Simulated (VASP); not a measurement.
# TeAs (I4mm) in VASP: notebook, part 2 of 2

VASP 6.6.1. Earlier steps stand in the parts before.

**5. Single point, PBEsol+D3(BJ) (all As atoms moved +0.263 Å, as atom 2 along Cartesian [0 1 0])**

Input file INCAR:

```
PREC = Accurate
ENCUT = 520
EDIFF = 1E-6
ISMEAR = 0
SIGMA = 0.15
LREAL = False
LASPH = True
NELM = 100
ALGO = Normal
ISIF = 2
LWAVE = False
LCHARG = False
GGA = PS
IVDW = 12
NBANDS = 12
```

Input file KPOINTS:

```
Automatic mesh
0
Gamma
  14 14 14
```

Input file POSCAR:

```
TeAs
1.0
    0.0000000000      2.9676670000      2.9676670000
    2.9676670000      0.0000000000      2.9676670000
    2.9676670000      2.9676670000      0.0000000000
Te As
1 1
Direct
    0.5000000000      0.5000000000      0.5000000000
    0.0442266602     -0.0442266602      0.0442266602
```

Potentials or basis: VASP PAW PBE potentials, release 64 (Te, As).

On the command line:

```console
$ cat potpaw_PBE.64/Te/POTCAR potpaw_PBE.64/As/POTCAR > POTCAR
$ mpirun -np 1 vasp_std > vasp.out
```

OUTCAR:

```text
PREC = Accurate
   ENCUT = 520
   EDIFF = 1E-6
   ISMEAR = 0
   LREAL = False
   LASPH = True
   NELM = 100
   ISIF = 2
   GGA = PS
   IVDW = 12
 IVDW          = 12

 ion  position               nearest neighbor table
   1  0.500  0.500  0.500-   2 2.71   2 2.98   2 2.98   2 2.98   2 2.98   2 3.23
   2  0.044  0.956  0.044-   1 2.71   1 2.98   1 2.98   1 2.98   1 2.98   1 3.23

  LATTYP: Found a face centered cubic cell.
 ALAT       =     5.9353340000

  Lattice vectors:

 A1 = (   0.0000000000,   2.9676670000,   2.9676670000)
 A2 = (   2.9676670000,   0.0000000000,   2.9676670000)
 A3 = (   2.9676670000,   2.9676670000,   0.0000000000)

Analysis of symmetry for initial positions (statically):
=====================================================================
 Subroutine PRICEL returns:
 Original cell was already a primitive cell.

 Routine SETGRP: Setting up the symmetry group for a
 face centered cubic supercell.

 Subroutine GETGRP returns: Found  8 space group operations
 (whereof  8 operations were pure point group operations)
 out of a pool of 48 trial point group operations.

The static configuration has the point symmetry C_4v.

Analysis of symmetry for dynamics (positions and initial velocities):
[... 177 lines left out ...]
     10      11.5703      0.00000
     11      11.5703      0.00000
     12      13.2950      0.00000
[... 331 lines left out ...]
 k-point    24 :       0.0714    0.0000   -0.4286
  band No.  band energies     occupation
      1      -6.0480      2.00000
      2      -4.5376      2.00000
      3       2.9992      2.00000
      4       4.3028      2.00000
      5       4.7879      2.00000
      6       5.4464      2.00000
      7       5.7839      2.00000
      8       7.1058      0.00000
      9      13.4445      0.00000
     10      14.6681      0.00000
     11      15.1627      0.00000
     12      16.2078      0.00000

 [... further k-points ...]

------------------------ aborting loop because EDIFF is reached ----------------------------------------

 Edisp (eV)   -0.81658

 E8    (eV) :    -0.5416

  FORCE on cell =-STRESS in cart. coord.  units (eV):
  Direction    XX          YY          ZZ          XY          YZ          ZX
  --------------------------------------------------------------------------------------
  -------------------------------------------------------------------------------------
  Total      -1.27510    -0.82930    -1.27510    -0.00000     0.00000     0.00000
  in kB     -39.08212   -25.41819   -39.08212    -0.00000     0.00000     0.00000
  external pressure =      -34.53 kB  Pullay stress =        0.00 kB

 VOLUME and BASIS-vectors are now :
 -----------------------------------------------------------------------------
  energy-cutoff  :      520.00
  volume of cell :       52.27
      direct lattice vectors                 reciprocal lattice vectors
     0.000000000  2.967667000  2.967667000    -0.168482515  0.168482515  0.168482515
     2.967667000  0.000000000  2.967667000     0.168482515 -0.168482515  0.168482515
     2.967667000  2.967667000  0.000000000     0.168482515  0.168482515 -0.168482515

 POSITION                                       TOTAL-FORCE (eV/Angst)
 -----------------------------------------------------------------------------------
      2.96767      2.96767      2.96767         0.000000      0.827930      0.000000
      2.96767      0.26250      2.96767         0.000000     -0.827930      0.000000
 -----------------------------------------------------------------------------------
    total drift:                               -0.000000     -0.000057     -0.000000

  FREE ENERGIE OF THE ION-ELECTRON SYSTEM (eV)
  ---------------------------------------------------
  free  energy   TOTEN  =        -9.1980698127 eV

  energy  without entropy=       -9.1852815359  energy(sigma->0) =       -9.19167567
```

Run time: 33 s. Hardware: 1 thread of Intel Xeon 6975P-C (Granite Rapids), shared host; peak memory 0.31 GiB.

Results:

| Property | Result |
| --- | --- |
| Free energy | -9.1981 eV |
| Pressure | -3.5 GPa |
| Largest force | 0.828 eV/Å |
| Dispersion energy per atom | -0.408 eV |

Forces in eV/Å, atoms in the order of the input:
```
Te   0.000  0.828  0.000
As   0.000 -0.828  0.000
```

Levels at points of the mesh, in eV from the Fermi level:
```
           k point  band 1  band 2  band 3  band 4  band 5  band 6  band 7  band 8  band 9  band 10
(0.00, 0.00, 0.00)  -14.43   -7.09   -3.00   -2.57   -2.57    1.73    1.73    2.41    4.87     5.17
(0.50, 0.00, 0.00)  -12.33  -11.15   -2.62   -1.97   -1.69   -1.14   -0.56   -0.34    7.79     8.92
(0.50, 0.50, 0.00)  -12.28   -9.54   -6.57   -4.61   -4.43    1.32    4.16    4.52    5.54     9.02
(0.50, 0.00, 0.50)  -11.98  -10.18   -6.22   -4.55   -4.55    2.00    3.98    3.98    5.81     9.14
```

Caveat: the cell differs from its parent crystal (all As atoms moved +0.263 Å, as atom 2 along Cartesian [0 1 0]); the PAW data sets were made with another functional, which shifts forces and pressure a little; spin-orbit coupling is left out, which moves the levels of the heavy elements; pairwise dispersion overbinds metals, which lowers pressure and volume.

**6. Single point, PBEsol+D3(BJ) (all As atoms moved +0.188 Å, as atom 2 along Cartesian [0 1 0])**

Input file INCAR:

```
SYSTEM = TeAs
ALGO = Normal
EDIFF = 1E-6
ENCUT = 520
GGA = PS
ISIF = 2
ISMEAR = 0
IVDW = 12
LASPH = .TRUE.
LCHARG = .TRUE.
LELF = .TRUE.
LREAL = .FALSE.
LVHAR = .TRUE.
LWAVE = .FALSE.
NBANDS = 12
NELM = 80
PREC = Accurate
SIGMA = 0.15
```

Input file KPOINTS:

```
k-points
0
G
  14 14 14
  0 0 0
```

POSCAR, as its differences from that of step 5:

```diff
@@ -9,2 +9,2 @@
     0.5000000000      0.5000000000      0.5000000000
-    0.0442266602     -0.0442266602      0.0442266602
+    0.0315904716     -0.0315904716      0.0315904716
```

Potentials or basis: VASP PAW PBE potentials, release 64 (Te, As).

On the command line:

```console
$ cat potpaw_PBE.64/Te/POTCAR potpaw_PBE.64/As/POTCAR > POTCAR
$ mpirun -np 1 vasp_std > vasp.out
```

It took 31 s on 1 thread of Intel Xeon 6975P-C (Granite Rapids), shared host; peak memory 0.31 GiB.

Results (log left out):

| Property | Result |
| --- | --- |
| Free energy | -9.2502 eV |
| Pressure | -4.4 GPa |
| Largest force | 0.564 eV/Å |
| Dispersion energy per atom | -0.408 eV |

Forces on the atoms (eV/Å):
```
Te   0.000  0.564  0.000
As   0.000 -0.564  0.000
```

Stress tensor (GPa, compression positive):
```
-4.62  0.00  0.00
 0.00 -3.98  0.00
 0.00  0.00 -4.62
```

Levels at points of the mesh, in eV from the Fermi level:
| k point | band 1 | band 2 | band 3 | band 4 | band 5 | band 6 | band 7 | band 8 | band 9 | band 10 |
| --- | --- | --- | --- | --- | --- | --- | --- | --- | --- | --- |
| (0.00, 0.00, 0.00) | -14.31 | -7.05 | -2.78 | -2.55 | -2.55 | 2.02 | 2.02 | 2.38 | 4.91 | 5.07 |
| (0.50, 0.00, 0.00) | -12.11 | -11.19 | -2.27 | -1.82 | -1.51 | -1.15 | -0.70 | -0.46 | 8.02 | 8.87 |
| (0.50, 0.50, 0.00) | -12.10 | -9.51 | -6.50 | -4.50 | -4.41 | 1.68 | 4.12 | 4.35 | 5.63 | 9.11 |
| (0.50, 0.00, 0.50) | -11.95 | -9.85 | -6.31 | -4.47 | -4.47 | 2.07 | 4.03 | 4.03 | 5.76 | 9.17 |

Caveat: the cell differs from its parent crystal (all As atoms moved +0.188 Å, as atom 2 along Cartesian [0 1 0]); the PAW data sets were made with another functional, which shifts forces and pressure a little; spin-orbit coupling is left out, which moves the levels of the heavy elements; pairwise dispersion overbinds metals, which lowers pressure and volume.
